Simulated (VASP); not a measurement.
# CaF2 (Fluorite) with PBE + D3(BJ): from relaxation to properties, part 3 of 8

How well does PBE + D3(BJ) reproduce what experiment finds for CaF2 (Fluorite)? The cell is relaxed first, and properties follow on it. The start is a cell from a database of measured crystal structures.

VASP 6.6.1, plane waves and PAW; the level of theory is named at each step.

So far, least gap on mesh and path (eV): step 4 (band structure (PBE + D3(BJ))) 7.24. The relaxed cell has a = 5.474 Å (conventional setting).

## 5. Density of states (PBE + D3(BJ))

Level of this step: PBE with D3(BJ); plane waves and PAW (Ca_sv, F) (VASP).

A density of states needs more k-points than a total energy; ISMEAR = -5 takes tetrahedra, and LORBIT projects the states on the PAW spheres. The mesh is finer than in the run before.

INCAR reads:

```
SYSTEM = CaF2
PREC = Accurate
ENCUT = 520
EDIFF = 1E-06
NELM = 100
ISMEAR = -5
SIGMA = 0.05
LREAL = .FALSE.
ALGO = Normal
GGA = PE
IVDW = 12
NBANDS = 25
LORBIT = 11
LWAVE = .FALSE.
LCHARG = .FALSE.
KPAR = 2
NEDOS = 2001
```

POSCAR reads:

```
CaF2
1.0
    0.0000000000      2.7369642867      2.7369642867
    2.7369642867      0.0000000000      2.7369642867
    2.7369642867      2.7369642867      0.0000000000
Ca F
1 2
Direct
    0.0000000000      0.0000000000      0.0000000000
    0.2500000000      0.2500000000      0.2500000000
    0.7500000000      0.7500000000      0.7500000000
```

KPOINTS reads:

```
Automatic mesh
0
Gamma
12 12 12
0 0 0
```

PAW data sets: Ca_sv and F (PBE family, release 64).

On the command line:

```sh
$ mpirun -np 2 vasp_std
```

Output:

```text
[... set-up lines as in an earlier step ...]
 entering main loop
       N       E                     dE             d eps       ncg     rms          rms(c)
DAV:   1     0.199207071195E+03    0.19921E+03   -0.12787E+04  3600   0.974E+02
DAV:   2    -0.905992352597E+01   -0.20827E+03   -0.19964E+03  4084   0.288E+02
DAV:   3    -0.184153741438E+02   -0.93555E+01   -0.92959E+01  4373   0.619E+01
DAV:   4    -0.186360938257E+02   -0.22072E+00   -0.22056E+00  4531   0.820E+00
DAV:   5    -0.186384942783E+02   -0.24005E-02   -0.24003E-02  4361   0.780E-01    0.801E+00
DAV:   6    -0.173106692678E+02    0.13278E+01   -0.36897E+00  3922   0.122E+01    0.296E+00
DAV:   7    -0.173108248806E+02   -0.15561E-03   -0.11366E-01  4208   0.257E+00    0.174E+00
DAV:   8    -0.173308608549E+02   -0.20036E-01   -0.42236E-02  4188   0.173E+00    0.274E-01
DAV:   9    -0.173317945158E+02   -0.93366E-03   -0.39015E-03  4188   0.439E-01    0.111E-01
DAV:  10    -0.173331465218E+02   -0.13520E-02   -0.13608E-03  3809   0.229E-01    0.272E-02
DAV:  11    -0.173331496081E+02   -0.30863E-05   -0.87229E-05  4299   0.666E-02    0.110E-02
DAV:  12    -0.173331520988E+02   -0.24908E-05   -0.10343E-05  4149   0.285E-02    0.271E-03
DAV:  13    -0.173331520918E+02    0.70299E-08   -0.15184E-06  3890   0.979E-03
   1 F= -.17799693E+02 E0= -.17799693E+02  d E =0.000000E+00
```

Elapsed: 15 s, on 2 MPI ranks of Intel Xeon 6975P-C (Granite Rapids), shared host; peak memory 0.4 GiB.

OUTCAR, selected parts (step 5):

```text
   k-points           NKPTS =     72   k-points in BZ     NKDIM =     72   number of bands    NBANDS=     25

   NELECT =      24.0000    total number of electrons

 E-fermi :  -0.9861

 k-point     1 :       0.0000    0.0000    0.0000
  band No.  band energies     occupation
    ...
      8      -3.0922      2.00000
      9      -3.0922      2.00000
     10      -1.2582      2.00000
     11      -1.2582      2.00000
     12      -1.2582      2.00000
     13       6.2363      0.00000
     14       8.1355      0.00000
     15       8.1355      0.00000
     16      10.1717      0.00000
     17      10.1718      0.00000
    ...

 Edisp (eV)   -0.46654

  Total       0.02784     0.02784     0.02784    -0.00000     0.00000     0.00000
  in kB       1.08760     1.08760     1.08760    -0.00000     0.00000     0.00000
  external pressure =        1.09 kB  Pullay stress =        0.00 kB

 POSITION                                       TOTAL-FORCE (eV/Angst)
 -----------------------------------------------------------------------------------
      0.00000      0.00000      0.00000        -0.000000      0.000000      0.000000
      1.36848      1.36848      1.36848        -0.000000     -0.000000     -0.000000
      4.10545      4.10545      4.10545         0.000000      0.000000     -0.000000
 -----------------------------------------------------------------------------------
    total drift:                                0.000000     -0.000000      0.000000

  FREE ENERGIE OF THE ION-ELECTRON SYSTEM (eV)
  ---------------------------------------------------
  free  energy   TOTEN  =       -17.7996930062 eV

  energy  without entropy=      -17.7996930062  energy(sigma->0) =      -17.79969301

[... 7 parts as in an earlier step ...]

[... 9 further parts left out ...]
```

This step gave:

```yaml
irreducible_k_points: 72
fermi_energy: -0.9861 eV
pressure: 0.1088 GPa
valence_top_at_k: 0.5, 0.5, 0
gap_on_the_k_mesh: 7.239 eV
```

The density of states has structure finer than the step of the table below, so its rows give means over 1 eV, whole bins alone (the curve runs from -12.0 to 15.1 eV). Peaks (eV: height): total -1.8: 8.36, -0.3: 10.8, 9.8: 7.97, 10.9: 13.9; F p -1.8: 5.71, -0.3: 8.64; Ca d 9.8: 5.56, 10.3: 2.97, 10.9: 11.3; F s 8.7: 0.0485, 9.8: 0.235, 10.3: 0.111, 14.7: 0.0313; Ca s -1.8: 0.0473, 9.8: 0.0518, 14.9: 0.272.

States under -12.0 eV and over 15.1 eV are left out. Table of density of states by energy, zero at the valence-band top; means over each step; values in states/eV/cell:

```
energy (eV)    total     F p     Ca d      F s     Ca s
         -4        0       0        0        0        0
         -3   0.0908  0.0562  0.00140   3.7e-5  0.00211
         -2     4.57    3.08    0.105  0.00381   0.0309
         -1     4.38    3.26   0.0634  0.00631   0.0112
          0     2.93    2.35   0.0323   9.7e-4   6.4e-4
          1        0       0        0        0        0
          2        0       0        0        0        0
          3        0       0        0        0        0
          4        0       0        0        0        0
          5        0       0        0        0        0
          6        0       0        0        0        0
          7  0.00781  1.4e-4        0   8.2e-4   9.8e-4
          8    0.753  0.0728    0.296   0.0139   0.0150
          9     2.48   0.122     1.43   0.0264   0.0209
         10     4.14   0.116     2.89   0.0986   0.0239
         11     3.35   0.295     2.52   0.0131   0.0141
         12    0.607  0.0634    0.221   0.0116   0.0192
         13    0.449  0.0397    0.119   0.0117   0.0115
         14    0.689  0.0823   0.0964   0.0150    0.113
```

The gap on this mesh is 7.24 eV. In the top eV of the valence band the largest shares in the PAW spheres are F p 78 %. The rest lies in smaller channels or between the spheres.

## 6. Zone-centre phonons (PBE + D3(BJ))

Zone-centre modes test whether the atoms sit at a minimum within this cell. IBRION = 6 takes the force constants from differences of forces between displaced cells, so the forces must be tight.

INCAR reads:

```
SYSTEM = CaF2
PREC = Accurate
ENCUT = 520
EDIFF = 1E-08
NELM = 100
ISMEAR = 0
SIGMA = 0.05
LREAL = .FALSE.
ALGO = Normal
GGA = PE
IVDW = 12
NBANDS = 18
LORBIT = 11
LWAVE = .FALSE.
LCHARG = .FALSE.
KPAR = 2
IBRION = 6
NFREE = 2
POTIM = 0.015
ISIF = 2
NSW = 1
```

POSCAR is that of step 5.

KPOINTS reads:

```
Automatic mesh
0
Gamma
8 8 8
0 0 0
```

On the command line:

```sh
$ mpirun -np 2 vasp_std
```

Output:

```text
[... set-up lines as in an earlier step ...]
 entering main loop
       N       E                     dE             d eps       ncg     rms          rms(c)
[... 1 cycle as in an earlier step ...]
DAV:   2    -0.802650625430E+01   -0.22641E+03   -0.21844E+03  1288   0.362E+02
[... 1 cycle as in an earlier step ...]
DAV:   4    -0.186354941775E+02   -0.38523E+00   -0.38489E+00  1742   0.124E+01
DAV:   5    -0.186384566111E+02   -0.29624E-02   -0.29624E-02  1192   0.120E+00    0.802E+00
DAV:   6    -0.173075988340E+02    0.13309E+01   -0.60793E+00  1082   0.170E+01    0.306E+00
DAV:   7    -0.173098300544E+02   -0.22312E-02   -0.15136E-01  1272   0.359E+00    0.170E+00
[... 1 cycle as in an earlier step ...]
DAV:   9    -0.173323379039E+02   -0.34777E-02   -0.77986E-03  1282   0.638E-01    0.138E-01
[... 1 cycle as in an earlier step ...]
DAV:  11    -0.173331098730E+02   -0.22901E-04   -0.59787E-05  1436   0.654E-02    0.115E-02
DAV:  12    -0.173331157518E+02   -0.58788E-05   -0.15064E-05  1290   0.366E-02    0.417E-03
DAV:  13    -0.173331156123E+02    0.13955E-06   -0.44587E-06  1290   0.174E-02    0.437E-03
DAV:  14    -0.173331152930E+02    0.31923E-06   -0.18383E-06  1102   0.971E-03    0.489E-04
DAV:  15    -0.173331153053E+02   -0.12278E-07   -0.29171E-08  1298   0.181E-03    0.267E-04
DAV:  16    -0.173331152881E+02    0.17269E-07   -0.21786E-09   900   0.474E-04    0.349E-05
DAV:  17    -0.173331152887E+02   -0.63892E-09   -0.62231E-10   558   0.180E-04
   1 F= -.17799656E+02 E0= -.17799656E+02  d E =-.327744E-17
 Found     2 degrees of freedom:
 Finite differences POTIM= 0.01500 DOF=   2
 bond charge predicted
       N       E                     dE             d eps       ncg     rms          rms(c)
DAV:   1    -0.173317345248E+02    0.13808E-02   -0.21105E-01  2124   0.634E+00    0.239E-01
DAV:   2    -0.173326961236E+02   -0.96160E-03   -0.15287E-02  2190   0.107E+00    0.118E-01
DAV:   3    -0.173326264937E+02    0.69630E-04   -0.28604E-04  2808   0.132E-01    0.439E-02
DAV:   4    -0.173326144937E+02    0.12000E-04   -0.49002E-05  3050   0.423E-02    0.297E-03
DAV:   5    -0.173326145164E+02   -0.22649E-07   -0.12047E-06  2924   0.114E-02    0.882E-04
DAV:   6    -0.173326145618E+02   -0.45481E-07   -0.71024E-08  2496   0.286E-03    0.298E-04
DAV:   7    -0.173326145660E+02   -0.41837E-08   -0.81710E-09  1690   0.129E-03
   2 F= -.17799157E+02 E0= -.17799157E+02  d E =-.326377E-17
[...]
3 F= -.17799157E+02 E0= -.17799157E+02  d E =-.326715E-17
[...]
4 F= -.17799134E+02 E0= -.17799134E+02  d E =-.340510E-17
 Finite differences progress:
  Degree of freedom:   2/  2
  Displacement:        1/  2
  Total:               3/  4
 bond charge predicted
       N       E                     dE             d eps       ncg     rms          rms(c)
DAV:   1    -0.173284989659E+02    0.40940E-02   -0.44338E+00  3440   0.156E+01    0.153E-01
DAV:   2    -0.173329323659E+02   -0.44334E-02   -0.49913E-02  3574   0.166E+00    0.959E-02
DAV:   3    -0.173326543621E+02    0.27800E-03   -0.11556E-03  5336   0.270E-01    0.426E-02
DAV:   4    -0.173325880780E+02    0.66284E-04   -0.33984E-04  3734   0.185E-01    0.142E-02
DAV:   5    -0.173325930891E+02   -0.50111E-05   -0.54353E-05  3530   0.553E-02    0.107E-02
DAV:   6    -0.173325933405E+02   -0.25143E-06   -0.18473E-06  4764   0.134E-02    0.516E-03
DAV:   7    -0.173325929800E+02    0.36052E-06   -0.17126E-06  3894   0.144E-02    0.108E-03
DAV:   8    -0.173325930083E+02   -0.28336E-07   -0.32158E-07  3602   0.481E-03    0.852E-04
DAV:   9    -0.173325930088E+02   -0.45065E-09   -0.79468E-09  2524   0.718E-04
   5 F= -.17799134E+02 E0= -.17799134E+02  d E =-.338736E-17
 Finite differences progress:
  Degree of freedom:   2/  2
  Displacement:        2/  2
  Total:               4/  4
```

It took 38 s on 2 MPI ranks; peak memory 0.5 GiB.

From OUTCAR (step 6):

```text
   NELECT =      24.0000    total number of electrons

 Edisp (eV)   -0.46654

 E-fermi :  -0.7216

 k-point     1 :       0.0000    0.0000    0.0000
  band No.  band energies     occupation
    ...
      8      -3.0920      2.00000
      9      -3.0838      2.00000
     10      -1.2602      2.00000
     11      -1.2572      2.00000
     12      -1.2553      2.00000
     13       6.2363      0.00000
     14       8.1357      0.00000
     15       8.1358      0.00000
     16      10.1519      0.00000
     17      10.1730      0.00000
    ...

 Edisp (eV)   -0.46654

  Total       0.01651     0.01526     0.01526     0.00000     0.03943     0.00000
  in kB       0.64500     0.59608     0.59608     0.00000     1.54079     0.00000
  external pressure =        0.61 kB  Pullay stress =        0.00 kB

 POSITION                                       TOTAL-FORCE (eV/Angst)
 -----------------------------------------------------------------------------------
      0.00000      0.00000      0.00000        -0.033146      0.000000      0.000000
      1.35348      1.36848      1.36848         0.069619      0.000000      0.000000
      4.10545      4.10545      4.10545        -0.036473      0.000000      0.000000
 -----------------------------------------------------------------------------------
    total drift:                               -0.000293     -0.000000     -0.000000

  FREE ENERGIE OF THE ION-ELECTRON SYSTEM (eV)
  ---------------------------------------------------
  free  energy   TOTEN  =       -17.7991340646 eV

  energy  without entropy=      -17.7991340646  energy(sigma->0) =      -17.79913406

 Eigenvectors and eigenvalues of the dynamical matrix
 ----------------------------------------------------

   1 f  =    9.532580 THz    59.894964 2PiTHz  317.972629 cm-1    39.423564 meV
             X         Y         Z           dx          dy          dz
      0.000000  0.000000  0.000000    -0.000000    0.000000   -0.000000
      1.368482  1.368482  1.368482     0.168586   -0.665704    0.168574
      4.105446  4.105446  4.105446    -0.168586    0.665704   -0.168574

   2 f  =    9.532580 THz    59.894964 2PiTHz  317.972629 cm-1    39.423564 meV
             X         Y         Z           dx          dy          dz
      0.000000  0.000000  0.000000     0.000000   -0.000000    0.000000
      1.368482  1.368482  1.368482    -0.104702    0.146633    0.683766
      4.105446  4.105446  4.105446     0.104702   -0.146633   -0.683766

   3 f  =    9.532580 THz    59.894964 2PiTHz  317.972629 cm-1    39.423564 meV
             X         Y         Z           dx          dy          dz
      0.000000  0.000000  0.000000     0.000000   -0.000000    0.000000
      1.368482  1.368482  1.368482    -0.678687   -0.187982   -0.063612
      4.105446  4.105446  4.105446     0.678687    0.187982    0.063612

   4 f  =    7.445782 THz    46.783225 2PiTHz  248.364538 cm-1    30.793264 meV
             X         Y         Z           dx          dy          dz
      0.000000  0.000000  0.000000    -0.491896    0.247226    0.429836
      1.368482  1.368482  1.368482     0.356386   -0.179119   -0.311423
      4.105446  4.105446  4.105446     0.356386   -0.179119   -0.311423

   5 f  =    7.445782 THz    46.783225 2PiTHz  248.364538 cm-1    30.793264 meV
             X         Y         Z           dx          dy          dz
      0.000000  0.000000  0.000000     0.007201   -0.601828    0.354391
      1.368482  1.368482  1.368482    -0.005217    0.436034   -0.256761
      4.105446  4.105446  4.105446    -0.005217    0.436034   -0.256761

   6 f  =    7.445782 THz    46.783225 2PiTHz  248.364538 cm-1    30.793264 meV
             X         Y         Z           dx          dy          dz
      0.000000  0.000000  0.000000     0.495811    0.254015    0.421296
      1.368482  1.368482  1.368482    -0.359222   -0.184038   -0.305235
      4.105446  4.105446  4.105446    -0.359222   -0.184038   -0.305235

   7 f/i=    0.008756 THz     0.055013 2PiTHz    0.292056 cm-1     0.036210 meV
             X         Y         Z           dx          dy          dz
      0.000000  0.000000  0.000000    -0.631531   -0.326644   -0.081430
      1.368482  1.368482  1.368482    -0.435830   -0.225423   -0.056196
      4.105446  4.105446  4.105446    -0.435830   -0.225423   -0.056196

   8 f/i=    0.008756 THz     0.055013 2PiTHz    0.292056 cm-1     0.036210 meV
             X         Y         Z           dx          dy          dz
      0.000000  0.000000  0.000000    -0.327402    0.636237   -0.013002
      1.368482  1.368482  1.368482    -0.225945    0.439078   -0.008973
      4.105446  4.105446  4.105446    -0.225945    0.439078   -0.008973

   9 f/i=    0.008756 THz     0.055013 2PiTHz    0.292056 cm-1     0.036210 meV
             X         Y         Z           dx          dy          dz
      0.000000  0.000000  0.000000    -0.078328   -0.025780    0.710885
      1.368482  1.368482  1.368482    -0.054055   -0.017791    0.490594
      4.105446  4.105446  4.105446    -0.054055   -0.017791    0.490594

 ELASTIC MODULI CONTR FROM IONIC RELAXATION (kBar)
 Direction    XX          YY          ZZ          XY          YZ          ZX
 --------------------------------------------------------------------------------
 XX          -0.0000     -0.0000     -0.0000     -0.0000     -0.0000     -0.0000
 YY          -0.0000     -0.0000     -0.0000     -0.0000      0.0000     -0.0000
 ZZ          -0.0000     -0.0000     -0.0000     -0.0000      0.0000     -0.0000
 XY          -0.0000     -0.0000     -0.0000    -76.1714     -0.0000     -0.0000
 YZ          -0.0000      0.0000      0.0000     -0.0000    -76.1714      0.0000
 ZX          -0.0000     -0.0000     -0.0000     -0.0000      0.0000    -76.1714
 --------------------------------------------------------------------------------

[... 8 parts as in an earlier step ...]

[... 9 further parts left out ...]
```

CONTCAR:

```
CaF2
   1.00000000000000
     0.0000000000000000    2.7369642867000001    2.7369642867000001
     2.7369642867000001    0.0000000000000000    2.7369642867000001
     2.7369642867000001    2.7369642867000001    0.0000000000000000
  Ca              F
     1     2
Direct
     0.0000000000000000    0.0000000000000000    0.0000000000000000
     0.2527402622812601    0.2472597377187399    0.2472597377187399
     0.7500000000000000    0.7500000000000000    0.7500000000000000
```

The last energy, forces, stress and levels in OUTCAR belong to the last displaced cell, not to the cell of POSCAR.

This step gave:

| Property | Result |
| --- | --- |
| bands | 18 |
| irreducible k-points | 29 |
| pressure of the cell | 0.05231 GPa |
| largest force of the cell | 0 eV/Å |

Transverse limit, no LO-TO splitting. Modes at Γ, with each element's share of the kinetic energy:

```
mode  frequency (cm⁻¹)  symmetry  Ca %  F %
   1              -0.3  acoustic    51   49
   2              -0.3  acoustic    51   49
   3              -0.3  acoustic    51   49
   4             248.4       T1u    49   51
   5             248.4       T1u    49   51
   6             248.4       T1u    49   51
   7             318.0       T2g     0  100
   8             318.0       T2g     0  100
   9             318.0       T2g     0  100
```

Displacements in mode 5 (248.4 cm⁻¹), the largest set to 1:
```
Ca1  0.01 -0.95  0.56
F2  -0.01  1.00 -0.59
F3  -0.01  1.00 -0.59
```

Displacements in mode 9 (318.0 cm⁻¹), the largest set to 1:
```
Ca1  0.00  0.00  0.00
F2   0.25 -1.00  0.25
F3  -0.25  1.00 -0.25
```

The three acoustic modes lie within 0.3 cm⁻¹ of zero, and all others are real. By the characters of their eigenvectors the optical modes sort into (cm⁻¹) Raman active: T2g 318; infrared active: T1u 248. With a centre of inversion no mode is active in both.

[end of part 3 of 8]

[Lines on the potential files, build, host, timing and source positions are cut from VASP's logs without a mark.]

[Logs are printed without paths, hosts, clocks, repeated set-up lines and the standing remarks that a program may print on its own settings, such as how far it seeks lower states.]

[Hosts, paths, dates, database ids (printed as entryN), source tags and the programs' standing remarks are cut or masked in the printed files.]

[A measured line is paired with the nearest computed mode of its activity, which favours agreement.]

[In band tables of VASP the shares of atoms and orbitals are scaled to a sum of 1 inside the atoms' spheres.]
